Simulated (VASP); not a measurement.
# Sr3Mg (Pm-3m) in VASP: notebook

Runs on Sr3Mg. Level: PBEsol. Tasks: single point.

Everything below comes from runs of VASP 6.6.1. Logs are shortened: lines on timing, memory, paths and dates and some standing lists are left out, and cuts for length are marked.

### 1 The cell of the first run

It takes space group Pm-3m (No. 221, cubic). The conventional cell has a = 5.666 Å, b = 5.666 Å, c = 5.666 Å, α = 90.00°, β = 90.00°, γ = 90.00°. Within 5.3 Å of Sr (site symmetry 4/mmm) lie 8 Sr at 4.01 Å and 4 Mg at 4.01 Å. Mg (site symmetry m-3m) has 12 Sr at 4.01 Å within 5.3 Å.

### 2 Single point, PBEsol (Ca replaced by Mg, lengths x 0.972, strained)

INCAR

```
SYSTEM = Sr3Mg
  ALGO = Normal
  EDIFF = 1E-7
  ENCUT = 520
  GGA = PS
  ISIF = 2
  ISMEAR = 0
  LASPH = .True.
  LCHARG = .False.
  LREAL = .False.
  LWAVE = .False.
  NBANDS = 24
  NELM = 100
  PREC = Accurate
  SIGMA = 0.1
```

KPOINTS

```
k-points
0
Gamma
  4 4 4
  0 0 0
```

POSCAR

```
Sr3Mg
1.0
    5.6657326341      0.0000000000      0.0000000000
    0.0000000000      5.6657326341      0.0000000000
    0.0000000000      0.0000000000      5.6657326341
Sr Mg
3 1
Direct
    0.0000000000      0.5000000000      0.5000000000
    0.5000000000      0.0000000000      0.5000000000
    0.5000000000      0.5000000000      0.0000000000
    0.0000000000      0.0000000000      0.0000000000
```

Potentials or basis: VASP PAW PBE potentials, release 64 (Sr_sv, Mg).

Launch:

```
cat potpaw_PBE.64/Sr_sv/POTCAR potpaw_PBE.64/Mg/POTCAR > POTCAR
mpirun -np 1 vasp_std > vasp.out
```

OUTCAR:

```text
SYSTEM = Sr3Mg
   EDIFF = 1E-7
   ENCUT = 520
   GGA = PS
   ISIF = 2
   ISMEAR = 0
   LASPH = .True.
   LREAL = .False.
   NELM = 100
   PREC = Accurate

 ion  position               nearest neighbor table
   1  0.000  0.500  0.500-   2 4.01   3 4.01   4 4.01   3 4.01   4 4.01   2 4.01   4 4.01   4 4.01
                             2 4.01   3 4.01   3 4.01   2 4.01
   2  0.500  0.000  0.500-   1 4.01   3 4.01   4 4.01   3 4.01   4 4.01   1 4.01   3 4.01   3 4.01
                             1 4.01   4 4.01   4 4.01   1 4.01
   3  0.500  0.500  0.000-   1 4.01   2 4.01   4 4.01   1 4.01   2 4.01   2 4.01   4 4.01   2 4.01
                             1 4.01   4 4.01   1 4.01   4 4.01
   4  0.000  0.000  0.000-   1 4.01   2 4.01   3 4.01   1 4.01   2 4.01   1 4.01   3 4.01   1 4.01
                             2 4.01   3 4.01   2 4.01   3 4.01

  LATTYP: Found a simple cubic cell.
 ALAT       =     5.6657326341

  Lattice vectors:

 A1 = (   5.6657326341,   0.0000000000,   0.0000000000)
 A2 = (   0.0000000000,   5.6657326341,   0.0000000000)
 A3 = (   0.0000000000,   0.0000000000,   5.6657326341)

Analysis of symmetry for initial positions (statically):
=====================================================================
 Subroutine PRICEL returns:
 Original cell was already a primitive cell.

 Routine SETGRP: Setting up the symmetry group for a
 simple cubic supercell.

 Subroutine GETGRP returns: Found 48 space group operations
 (whereof 48 operations were pure point group operations)
 out of a pool of 48 trial point group operations.

The static configuration has the point symmetry O_h .

Analysis of symmetry for dynamics (positions and initial velocities):
=====================================================================
 Subroutine PRICEL returns:
 Original cell was already a primitive cell.

 Routine SETGRP: Setting up the symmetry group for a
 simple cubic supercell.

 Subroutine GETGRP returns: Found 48 space group operations
 (whereof 48 operations were pure point group operations)
 out of a pool of 48 trial point group operations.

The dynamic configuration has the point symmetry O_h .

 Subroutine INISYM returns: Found 48 space group operations
 (whereof 48 operations are pure point group operations),
 and found     1 'primitive' translations

----------------------------------------------------------------------------------------

                                     Primitive cell

  volume of cell :     181.8730

  direct lattice vectors                    reciprocal lattice vectors
     5.665732634  0.000000000  0.000000000     0.176499681  0.000000000  0.000000000
     0.000000000  5.665732634  0.000000000     0.000000000  0.176499681  0.000000000
     0.000000000  0.000000000  5.665732634     0.000000000  0.000000000  0.176499681

  length of vectors
     5.665732634  5.665732634  5.665732634     0.176499681  0.176499681  0.176499681

  position of ions in fractional coordinates (direct lattice)
     0.000000000  0.500000000  0.500000000
     0.500000000  0.000000000  0.500000000
     0.500000000  0.500000000  0.000000000
     0.000000000  0.000000000  0.000000000

  ion indices of the primitive-cell ions
   primitive index   ion index
                 1           1
                 2           2
                 3           3
                 4           4

----------------------------------------------------------------------------------------

 KPOINTS: k-points

Automatic generation of k-mesh.
 Grid dimensions read from file:
 generate k-points for:    4    4    4

 Generating k-lattice:

  Cartesian coordinates                     Fractional coordinates (reciprocal lattice)
     0.044124920  0.000000000  0.000000000     0.250000000  0.000000000  0.000000000
     0.000000000  0.044124920  0.000000000     0.000000000  0.250000000  0.000000000
     0.000000000  0.000000000  0.044124920     0.000000000  0.000000000  0.250000000

  Length of vectors
     0.044124920  0.044124920  0.044124920

  Shift w.r.t. Gamma in fractional coordinates (k-lattice)
     0.000000000  0.000000000  0.000000000

 Subroutine IBZKPT returns following result:
 ===========================================

 Found     10 irreducible k-points:

 Following reciprocal coordinates:
            Coordinates               Weight
  0.000000  0.000000  0.000000      1.000000
  0.250000  0.000000  0.000000      6.000000
  0.500000  0.000000  0.000000      3.000000
  0.250000  0.250000  0.000000     12.000000
  0.500000  0.250000  0.000000     12.000000
  0.500000  0.500000  0.000000      3.000000
  0.250000  0.250000  0.250000      8.000000
  0.500000  0.250000  0.250000     12.000000
  0.500000  0.500000  0.250000      6.000000
  0.500000  0.500000  0.500000      1.000000
   k-points           NKPTS =     10   k-points in BZ     NKDIM =     10   number of bands    NBANDS=     24
   number of dos      NEDOS =    301   number of ions     NIONS =      4
   total plane-waves  NPLWV =  74088
   dimension x,y,z NGX =    42 NGY =   42 NGZ =   42
   dimension x,y,z NGXF=    84 NGYF=   84 NGZF=   84
   ions per type =               3   1
   NGX,Y,Z   is equivalent  to a cutoff of  12.32, 12.32, 12.32 a.u.
   NGXF,Y,Z  is equivalent  to a cutoff of  24.65, 24.65, 24.65 a.u.
 SYSTEM =  Sr3Mg
   PREC   = accura    normal or accurate (medium, high low for compatibility)
   ISTART =      0    job   : 0-new  1-cont  2-samecut
   ICHARG =      2    charge: 1-file 2-atom 10-const
   ISPIN  =      1    spin polarized calculation?
   LNONCOLLINEAR =      F non collinear calculations
   LSORBIT =      F    spin-orbit coupling
   LASPH  =      T    aspherical Exc in radial PAW
   ENCUT  =  520.0 eV  38.22 Ry    6.18 a.u.  10.53 10.53 10.53*2*pi/ulx,y,z
   NELM   =    100;   NELMIN=  2; NELMDL= -5     # of ELM steps
   EDIFF  = 0.1E-06   stopping-criterion for ELM
   LREAL  =      F    real-space projection
   EDIFFG = 0.1E-05   stopping-criterion for IOM
   NSW    =      0    number of steps for IOM
   IBRION =     -1    ionic relax: 0-MD 1-quasi-New 2-CG
   NFREE  =      0    steps in history (QN), initial steepest desc. (CG)
   ISIF   =      2    stress and relaxation
   ISYM   =      2    0-nonsym 1-usesym 2-fastsym
   POTIM  = 0.5000    time-step for ionic-motion
   TEBEG  =    0.0;   TEEND  =   0.0 temperature during run
   PSTRESS=    0.0 pullay stress
   NELECT =      32.0000    total number of electrons
   NUPDOWN=      -1.0000    fix difference up-down
   EMIN   =  10.00;   EMAX   =-10.00  energy-range for DOS
   EFERMI =   0.00;   METHOD = LEGACY
   ISMEAR =     0;   SIGMA  =   0.10  broadening in eV -4-tet -1-fermi 0-gaus
   EFERMI_NEDOS =   21; number of points for ismear=-14 and -15
   IALGO  =     38    algorithm
   IMIX   =      4    mixing-type and parameters
     AMIX     =   0.40;   BMIX     =  1.00
     AMIX_MAG =   1.60;   BMIX_MAG =  1.00
  volume/ion in A,a.u.               =      45.47       306.83
  Fermi-wavevector in a.u.,A,eV,Ry     =   0.917351  1.733542 11.449743  0.841532
  Thomas-Fermi vector in A             =   2.042310
   LORBIT       =      0    0 simple, 1 ext, 2 COOP (PROOUT), +10 PAW based schemes
   GGA     = PS    functional components
   LHFCALC =     F    Hartree Fock is set to
   AEXX    =    0.0000 exact exchange contribution
   IVDW    =     0    specifies the selected vdW correction
   LEPSILON=     F    determine dielectric tensor
   LRPA    =     F    only Hartree local field effects (RPA)
 non-spin polarized calculation
 Gauss-broadening in eV      SIGMA  =   0.10
  energy-cutoff  :      520.00
  volume of cell :      181.87
 maximum number of plane-waves:      4945
   NGX = 21   NGY = 21   NGZ = 21

 number of electron      31.9999998 magnetization

 Free energy of the ion-electron system (eV)
  ---------------------------------------------------
  ext. energy  EPLUGINS =         0.00000000
  ---------------------------------------------------
  free energy    TOTEN  =        -7.10844495 eV

  energy without entropy =       -7.06614697  energy(sigma->0) =       -7.08729596

 E-fermi :   1.6279     XC(G=0):  -7.7001

 val. band max:        1.6185137099   @ k =   0.5000   0.2500   0.2500
 cond. band min:       1.6546640633   @ k =   0.5000   0.5000   0.2500
 fundamental gap:      0.0361503534
 Fermi energy:         1.6278936594

 k-point     1 :       0.0000    0.0000    0.0000
  band No.  band energies     occupation
      1     -34.7339      2.00000
      2     -34.7008      2.00000
      3     -34.7008      2.00000
      4     -16.8600      2.00000
      5     -16.8600      2.00000
      6     -16.8600      2.00000
[... 16 lines left out ...]
     23       4.9853      0.00000
     24       4.9853      0.00000

 k-point     2 :       0.2500    0.0000    0.0000
  band No.  band energies     occupation
      1     -34.7297      2.00000
      2     -34.7050      2.00000
      3     -34.7007      2.00000
      4     -16.8402      2.00000
      5     -16.8402      2.00000
      6     -16.8276      2.00000
[... 16 lines left out ...]
     23       4.5300      0.00000
     24       4.5322      0.00000

 k-point     3 :       0.5000    0.0000    0.0000
  band No.  band energies     occupation
      1     -34.7228      2.00000
      2     -34.7118      2.00000
      3     -34.7007      2.00000
      4     -16.8136      2.00000
      5     -16.8136      2.00000
      6     -16.7530      2.00000
[... 16 lines left out ...]
     23       3.9856      0.00000
     24       4.0435      0.00000

 k-point     4 :       0.2500    0.2500    0.0000
  band No.  band energies     occupation
      1     -34.7259      2.00000
      2     -34.7062      2.00000
      3     -34.7031      2.00000
      4     -16.8523      2.00000
      5     -16.8191      2.00000
      6     -16.7821      2.00000
[... 16 lines left out ...]
     23       4.1297      0.00000
     24       4.8681      0.00000

 k-point     5 :       0.5000    0.2500    0.0000
  band No.  band energies     occupation
      1     -34.7196      2.00000
      2     -34.7118      2.00000
      3     -34.7039      2.00000
      4     -16.8296      2.00000
      5     -16.8063      2.00000
      6     -16.7885      2.00000
[... 16 lines left out ...]
     23       3.9463      0.00000
     24       4.0430      0.00000

 k-point     6 :       0.5000    0.5000    0.0000
  band No.  band energies     occupation
      1     -34.7117      2.00000
      2     -34.7117      2.00000
      3     -34.7117      2.00000
      4     -16.8424      2.00000
      5     -16.8365      2.00000
      6     -16.7300      2.00000
[... 16 lines left out ...]
     23       3.7674      0.00000
     24       4.2821      0.00000

 k-point     7 :       0.2500    0.2500    0.2500
  band No.  band energies     occupation
      1     -34.7228      2.00000
      2     -34.7062      2.00000
      3     -34.7062      2.00000
      4     -16.8806      2.00000
      5     -16.7904      2.00000
      6     -16.7904      2.00000
[... 16 lines left out ...]
     23       4.2329      0.00000
     24       5.0627      0.00000

 k-point     8 :       0.5000    0.2500    0.2500
  band No.  band energies     occupation
      1     -34.7172      2.00000
      2     -34.7117      2.00000
      3     -34.7062      2.00000
      4     -16.8820      2.00000
      5     -16.8102      2.00000
      6     -16.7987      2.00000
[... 16 lines left out ...]
     23       4.2682      0.00000
     24       4.6432      0.00000

 k-point     9 :       0.5000    0.5000    0.2500
  band No.  band energies     occupation
      1     -34.7117      2.00000
      2     -34.7117      2.00000
      3     -34.7117      2.00000
      4     -16.9071      2.00000
      5     -16.8361      2.00000
      6     -16.8039      2.00000
[... 16 lines left out ...]
     23       4.3074      0.00000
     24       4.3122      0.00000

 k-point    10 :       0.5000    0.5000    0.5000
  band No.  band energies     occupation
      1     -34.7116      2.00000
      2     -34.7116      2.00000
      3     -34.7116      2.00000
      4     -16.9476      2.00000
      5     -16.8357      2.00000
      6     -16.8357      2.00000
[... 16 lines left out ...]
     23       4.0370      0.00000
     24       4.6438      0.00000

------------------------ aborting loop because EDIFF is reached ----------------------------------------

  FORCE on cell =-STRESS in cart. coord.  units (eV):
  Direction    XX          YY          ZZ          XY          YZ          ZX
  --------------------------------------------------------------------------------------
  -------------------------------------------------------------------------------------
  Total       -0.8782409     -0.8782409     -0.8782409      0.0000000      0.0000000     -0.0000000
  in kB       -7.7367045     -7.7367045     -7.7367045      0.0000000      0.0000000     -0.0000000
  external PRESSURE =      -7.7367045 kB  Pullay stress =       0.0000000 kB

 VOLUME and BASIS-vectors are now :
 -----------------------------------------------------------------------------
  energy-cutoff  :      520.00
  volume of cell :      181.87
      direct lattice vectors                 reciprocal lattice vectors
     5.665732634  0.000000000  0.000000000     0.176499681  0.000000000  0.000000000
     0.000000000  5.665732634  0.000000000     0.000000000  0.176499681  0.000000000
     0.000000000  0.000000000  5.665732634     0.000000000  0.000000000  0.176499681

 POSITION                                       TOTAL-FORCE (eV/Angst)
 -----------------------------------------------------------------------------------
      0.00000      2.83287      2.83287         0.000000      0.000000      0.000000
      2.83287      0.00000      2.83287         0.000000      0.000000      0.000000
      2.83287      2.83287      0.00000         0.000000      0.000000      0.000000
      0.00000      0.00000      0.00000         0.000000      0.000000      0.000000
 -----------------------------------------------------------------------------------
    total drift:                                0.000000     -0.000000     -0.000000

  FREE ENERGIE OF THE ION-ELECTRON SYSTEM (eV)
  ---------------------------------------------------
  free  energy   TOTEN  =        -7.1084449516 eV

  energy  without entropy=       -7.0661469718  energy(sigma->0) =       -7.08729596
```

Run time: 26 s. Hardware: 1 thread of Intel Xeon 6975P-C (Granite Rapids), shared host; peak memory 0.26 GiB.

What came out:

| Property | Result |
| --- | --- |
| Free energy | -7.1084 eV |
| Pressure | -0.8 GPa |
| Band gap on the k mesh | zero (bands 16 and 17 overlap by 0.48 eV) |

Levels at points of the mesh, in eV from the Fermi level:
```csv
k point,band 13,band 14,band 15,band 16,band 17,band 18,band 19,band 20
"(0.00, 0.00, 0.00)",-4.17,-1.26,-0.06,-0.06,0.71,0.71,0.71,0.92
"(0.50, 0.00, 0.00)",-3.05,-2.56,-0.20,0.28,0.28,0.93,1.14,1.40
"(0.50, 0.50, 0.00)",-2.37,-1.52,-1.52,-0.99,0.28,1.02,1.28,1.28
"(0.50, 0.50, 0.50)",-2.38,-0.76,-0.76,-0.76,-0.16,-0.16,-0.16,0.46
```

Caveat: the cell differs from its parent crystal (Ca replaced by Mg, lengths x 0.972, strained); the PAW data sets were made with another functional, which shifts forces and pressure a little.

### 3 Single point, PBEsol (Ca replaced by Mg, lengths x 0.972, strained)

INCAR

```
SYSTEM = Sr3Mg
ALGO     = Normal         ! electronic algorithm
EDIFF    = 1E-6           ! SCF threshold, eV
ENCUT    = 520            ! plane-wave cutoff, eV
GGA      = PS             ! functional
ISIF     = 2              ! what is computed and relaxed
ISMEAR   = 0              ! smearing method
LASPH    = .TRUE.         ! aspherical terms in the spheres
LCHARG   = .FALSE.        ! write CHGCAR
LREAL    = .FALSE.        ! projectors in reciprocal space
LWAVE    = .FALSE.        ! write WAVECAR
NBANDS   = 24             ! bands
NELM     = 100            ! most SCF steps
PREC     = Accurate       ! precision mode
SIGMA    = 0.1            ! smearing width, eV
```

KPOINTS

```
k-points
0
G
  8 8 8
  0 0 0
```

POSCAR is that of step 2.

Potentials or basis: VASP PAW PBE potentials, release 64 (Sr_sv, Mg).

Launch:

```
cat potpaw_PBE.64/Sr_sv/POTCAR potpaw_PBE.64/Mg/POTCAR > POTCAR
mpirun -np 1 vasp_std > vasp.out
```

Run time: 62 s. Hardware: 1 thread of Intel Xeon 6975P-C (Granite Rapids), shared host; peak memory 0.34 GiB.

The run converged. Its results:

```yaml
Free_energy: -7.0784 eV
Pressure: -0.7 GPa
Band_gap_on_the_k_mesh: zero (bands 16 and 17 overlap by 0.49 eV)
```

Levels at points of the mesh, in eV from the Fermi level:
```tsv
k point	band 13	band 14	band 15	band 16	band 17	band 18	band 19	band 20
(0.00, 0.00, 0.00)	-4.16	-1.24	-0.04	-0.04	0.74	0.74	0.74	0.93
(0.50, 0.00, 0.00)	-3.04	-2.55	-0.18	0.29	0.29	0.95	1.17	1.43
(0.50, 0.50, 0.00)	-2.38	-1.50	-1.50	-0.96	0.29	1.04	1.30	1.30
(0.50, 0.50, 0.50)	-2.39	-0.74	-0.74	-0.74	-0.15	-0.15	-0.15	0.48
```

Caveat: the cell differs from its parent crystal (Ca replaced by Mg, lengths x 0.972, strained); the PAW data sets were made with another functional, which shifts forces and pressure a little.

The gap in the log of VASP goes by the Fermi energy; the results here count the filled bands.